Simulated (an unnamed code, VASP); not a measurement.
# HfO2: VASP beside the unnamed code, part 2 of 2

One calculation is typed for both programs; each brings its own data sets and cutoff. How far apart do they land?  The structure shown is the end of the VASP relaxation below.

VASP 6.6.1 and the unnamed code.

So far: Set-up; VASP: relaxation, r2SCAN.

### Step 3. The unnamed code: single point, r2SCAN

Level of this step: the unnamed code beside VASP: Kohn-Sham DFT, plane waves, r2SCAN (unnamed code).

The unnamed code runs on its default PAW (the set named soft_2) files.

The same cell, functional, mesh and smearing now go to the unnamed code, which takes its cutoff from its data sets.

Contents of input.yaml:

```yaml
crystal:
  lattice:
    - [5.23389551, 0.0, 0.0]
    - [0.0, 5.02423558, 0.0]
    - [0.0, 0.0, 5.04903338]
  atoms:
    - { symbol: Hf, position: [0.0328518, 0.26749609, 0.24166117] }
    - { symbol: Hf, position: [0.4671482, 0.26749609, 0.74166117] }
    - { symbol: Hf, position: [0.5328518, 0.73250391, 0.24166117] }
    - { symbol: Hf, position: [0.9671482, 0.73250391, 0.74166117] }
    - { symbol: O, position: [0.36786439, 0.07153951, 0.3796073] }
    - { symbol: O, position: [0.13213561, 0.07153951, 0.8796073] }
    - { symbol: O, position: [0.73416382, 0.46011006, 0.49173154] }
    - { symbol: O, position: [0.76583618, 0.46011006, 0.99173154] }
    - { symbol: O, position: [0.26583618, 0.53988994, 0.99173154] }
    - { symbol: O, position: [0.23416382, 0.53988994, 0.49173154] }
    - { symbol: O, position: [0.86786439, 0.92846049, 0.3796073] }
    - { symbol: O, position: [0.63213561, 0.92846049, 0.8796073] }
hamiltonian:
  xc: r2scan
  pseudopotentials: { kind: paw }
kpoints:
  mp_grid: { grid: [5, 6, 5] }
scf:
  occupations: { method: gaussian, width: 0.02 }
  n_extra_bands: 7
output:
  forces: true
  stress: true
  eigenvalues: true
  write_density: true
  write_potential: true
  elf: true
  volumetric_format: npy
```

On the command line:

```bash
dft run input.yaml --threads 4 --pin off --max-ram 9216MiB --backend cpu --events-out ev --progress --plain --runs-dir out
```

Numbers of over 12 decimals in the logs are rounded to 6 here.

What it wrote:

```text
scf.n_extra_bands = 7 over 76 filled bands (N_el = 152.0): the run solves 83 bands
Engine: dft, aarch64-unknown-linux-gnu
Pseudopotentials: kind: paw
Pseudopotential: Hf, paw, valence charge 26, recommended cutoff 500 eV (meta_gga), Hf.paw
Pseudopotential: O, paw, valence charge 6, recommended cutoff 500 eV (meta_gga), O.paw
Functional definition: r2SCAN
  parameter k0 = 0.174
  parameter k1 = 0.065
  parameter a1 = 4.9479
  exchange = r2scan_x(k0 = k0, k1 = k1, a1 = a1)
  correlation = r2scan_c
Crystal: 12 atoms, lattice volume = 132.771 Å³
Basis set: ecut = 500 eV, 3375 PW (Γ), exchange–correlation on 160×160×160 points (64 copies of the dense FFT grid, shifted against one another)
Bands: 83, of which v1, the nominal top of the filled ones, is band 76 counted from 1 (75 counted from 0)
Symmetry: 4 space group operations
Space group: Pca21 (ITA 29), of the structure as read, at distance tolerance 5.1e-5 Å
k-points: 36 of 150 (time reversal used)
Non-local potential: Hf, projectors of the file, l = 0: 3, l = 1: 2, l = 2: 2, l = 3: 3
Non-local potential: O, projectors of the file, l = 0: 2, l = 1: 2, l = 2: 1
PAW form: soft (Blöchl's): semilocal exchange-correlation on the pseudo side does not see the compensation charge
PAW frozen core: Hf, regenerated for the run's functional (the file was generated under x = pbe(κ = 0.804, μ = 0.219515), c = pbe(β = 0.066725))
PAW frozen core: O, regenerated for the run's functional (the file was generated under x = pbe(κ = 0.804, μ = 0.219515), c = pbe(β = 0.066725))
PAW one-centre angular grid: Hf, 974 points (default); XC on 160 Gauss nodes
PAW one-centre angular grid: O, 302 points (default); XC on 160 Gauss nodes
Initial density: superposition of atomic densities (neutral atoms: chi_scale 0, normalization atom), corrected by the library's trained network
Initial wavefunctions: pseudopotential atomic-orbital guess
Functional: x = r2scan, c = r2scan; τ floored in thin density (d = 2e-4 eV/Å³)
SCF iter   1: F=—  HF=-67505.284236 eV  |F-HF|=—  |Δ(HF+E_count)|=         —  Δρ=1.13e-2  dr2=1.43e-1  dr2_τ=8.45e-1  ethr=1.77e-3  ⟨swp⟩=6.0  Hψ=9905  notcnv=0
preconditioner: auto → Resta (q_TF=auto, 2.790 Å⁻¹)  ε∞=5.6  [insulator: Δε(μ)=5.149 eV  Ē_g=17.985 eV  σ=0.020 eV  W_gap=1.00  n_scr=52 (ndim 8)  ℏωp=38.7 eV  f_vac=0.039  D(μ)=0.00/eV (n_scr^D=0)  ε∞_Penn≈5.6]
SCF iter   2: F=—  HF=-67505.488948 eV  |F-HF|=—  |Δ(HF+E_count)|=   2.05e-1  Δρ=5.91e-3  dr2=3.66e-2  dr2_τ=5.50e-3  ethr=9.43e-5  ⟨swp⟩=2.0  Hψ=6581  notcnv=0  defer=79
SCF iter   3: F=—  HF=-67505.485546 eV  |F-HF|=—  |Δ(HF+E_count)|=   3.40e-3  Δρ=3.62e-3  dr2=7.91e-3  dr2_τ=1.73e-3  ethr=2.41e-5  ⟨swp⟩=2.0  Hψ=4954  notcnv=0  defer=79
SCF iter   4: F=—  HF=-67505.485572 eV  |F-HF|=—  |Δ(HF+E_count)|=   2.56e-5  Δρ=9.38e-4  dr2=9.22e-4  dr2_τ=1.56e-4  ethr=5.21e-6  ⟨swp⟩=2.0  Hψ=4945  notcnv=0  defer=79
SCF iter   5: F=—  HF=-67505.485607 eV  |F-HF|=—  |Δ(HF+E_count)|=   3.50e-5  Δρ=2.30e-4  dr2=3.87e-5  dr2_τ=8.03e-6  ethr=6.07e-7  ⟨swp⟩=2.0  Hψ=5501  notcnv=0  defer=79
SCF iter   6: F=—  HF=-67505.485630 eV  |F-HF|=—  |Δ(HF+E_count)|=   2.27e-5  Δρ=8.90e-5  dr2=9.75e-6  dr2_τ=1.59e-6  ethr=2.55e-8  ⟨swp⟩=2.0  Hψ=5069  notcnv=0  defer=79
SCF iter   7: F=—  HF=-67505.485630 eV  |F-HF|=—  |Δ(HF+E_count)|=   8.39e-7  Δρ=1.95e-5  dr2=3.63e-7  dr2_τ=5.02e-8  ethr=6.42e-9  ⟨swp⟩=2.0  Hψ=5069  notcnv=0  defer=79
SCF iter   8: F=-67505.485631 eV  HF=-67505.485631 eV  |F-HF|=1.61e-8  |Δ(HF+E_count)|=   1.78e-7  Δρ=6.14e-6  dr2=5.05e-8  dr2_τ=4.29e-9  ethr=6.58e-11  ⟨swp⟩=12.6  Hψ=23406  notcnv=0
SCF 1 converged in 8 iterations: F = -67505.485631 eV  dr2 = 5.05e-8
  Residual-converged pass: ⟨swp⟩=1.0  Hψ=3132  notcnv=0  max |occ|·‖R‖ = 7.1e-9 eV (tolerance 1.0e-8 eV)  dr2=5.05e-8  dr2_τ=4.29e-9  dr2_onsite=2.97e-9  max |Δocc| = 0.0e0
  greatest PAW one-centre occupation: 0.999 electrons in one spin orbital (limit 2), on the Hf atom at site 2 (counted from 0), in its partial waves of l = 3
SCF converged after 8 iterations
Free energy (F): -67505.485631 eV
Harris-Foulkes:  -67505.485631 eV  (|F-HF|=1.61e-8)
Internal energy: -67505.485631 eV  (E = F + TS)
E sigma→0 (E₀):  -67505.485631 eV
Fermi energy:    17.148063 eV
--- Per-component energies (eV) ---
  E_band       = 31.661084
  E_kinetic    = 3101.810541
  E_local      = -23476.777790  (includes V_loc(G=0)·N_el)
  E_nonlocal   = -4608.728887
  E_hartree    = 10765.231397
  E_xc         = -1724.689286
  E_vxc        = -2022.178342  (∫ρ·V_xc dr)
  E_paw        = -29087.617931  (= ΣΔE_a)
  E_vpaw       = 5396.379795  (= ΣTr[D̂ρ^β])
  E_aug_tail   = 0.008457  (compensation charges beyond the density's cutoff)
  E_vtau       = 110.673643  (kinetic-family band-sum trace: ∫τ·v_τ [+ j·A + Jᵃ·Aᵃ] dr)
  E_ewald      = -22475.752691
  E_core_change = 1.030560  (= ΣΔE_core)
  E_smearing   = -0.000000  (= −TS)
  E_closure    = 0.000000  (closes the sum)
  Σ components = -67505.485631   (vs F -67505.485631, Δ=0.00e0)
--- Forces (eV/Å), atoms counted from 1 ---
  atom   1  Hf    -0.02082159    -0.03069511     0.01080437
  atom   2  Hf     0.02082159    -0.03069511     0.01080437
  atom   3  Hf    -0.02082159     0.03069511     0.01080437
  atom   4  Hf     0.02082159     0.03069511     0.01080437
  atom   5  O      0.01474999    -0.02680208    -0.01005620
  atom   6  O     -0.01474999    -0.02680208    -0.01005620
  atom   7  O     -0.01639834    -0.01064168    -0.00078706
  atom   8  O      0.01639834    -0.01064168    -0.00078706
  atom   9  O      0.01639834     0.01064168    -0.00078706
  atom  10  O     -0.01639834     0.01064168    -0.00078706
  atom  11  O      0.01474999     0.02680208    -0.01005620
  atom  12  O     -0.01474999     0.02680208    -0.01005620
  max |Σ_I F_I| component: 1.56e-4 eV/Å
--- Stress (GPa, compression-positive) ---
        1.298059      -0.000000      -0.000000
       -0.000000       1.060808       0.000000
       -0.000000       0.000000       1.273957
  P = ⅓ Tr σ = 1.2109 GPa (12.109 kbar)
--- Band table (eV; the first three rows and the last of 36) ---
  k-point 0: bands = [... 72 lower, 13.9711, 14.4832, 14.6101, 14.6652, 20.1397, 20.3972, 20.4949, 20.9177, ... 3 higher]
  k-point 1: bands = [... 72 lower, 13.7599, 14.4213, 14.5408, 14.5660, 19.9984, 20.3940, 20.4149, 20.8839, ... 3 higher]
  k-point 2: bands = [... 72 lower, 14.1918, 14.3796, 14.4273, 14.4309, 19.8079, 19.9955, 20.4460, 20.6165, ... 3 higher]
  k-point 35: bands = [... 72 lower, 13.6127, 13.8396, 13.9105, 14.0710, 19.6812, 19.8519, 19.9620, 20.1983, ... 3 higher]
```

The job ended after 38 s (4 threads of Arm Neoverse V1, shared host; peak memory 1 GiB).

The run ends at a pressure of 1.21 GPa, with forces up to 0.039 eV/Å.

### Step 4. Comparison

Known differences besides the PAW data sets themselves: VASP keeps PBE cores, the unnamed code makes them for the functional; the data sets hold 152 valence electrons in the unnamed code (default PAW (the set named soft_2) files) and 96 in VASP; the cutoff is 500 eV in the unnamed code and 520 eV in VASP. Total energies have different zeros and are not compared.

Both answers:

| quantity | unnamed code | VASP | difference |
| --- | --- | --- | --- |
| gap on the k mesh (eV) | 4.966 | 4.914 | +0.051 |

At this near-relaxed geometry the largest component of a force difference is 35 meV/Å.

### Step 5. Looking for the cause

The difference is large enough to ask for its cause, so further runs change the set-up of one program at a time, as the table lists.

```
                                        run  r.m.s. force difference (meV/Å)
                                   as above                               19
         cores kept as stored, as VASP does                               19
   unnamed's larger PAW set (cutoff 900 eV)                               18
norm-conserving potentials (cutoff 1290 eV)                               18
```

### Step 6. Results

- r.m.s. force difference (single point, r2SCAN): 19 meV/Å
- difference in gap on the k mesh (single point, r2SCAN): 0.051 eV

**Reading.** The r.m.s. force difference is 19 meV/Å (single point, r2SCAN), beyond the 12 meV/Å picked in this series as the mark of a large difference. For single point, r2SCAN: no further run halves the r.m.s. force difference; only the unnamed code's side was varied, and the unnamed code's runs with other potentials lie closer to each other than to VASP, which for this quantity points to VASP's side; this was not tested here. 1 further run on this material is not shown. How closely two codes agree says nothing of how well the functional describes the real material.

[Lines on the potential files, build, host, timing and source positions are cut from VASP's logs without a mark.]

[Logs are printed without paths, hosts, clocks, repeated set-up lines and the standing remarks that a program may print on its own settings, such as how far it seeks lower states.]

[Hosts, paths, dates, database ids (printed as entryN), source tags and the programs' standing remarks are cut or masked in the printed files.]
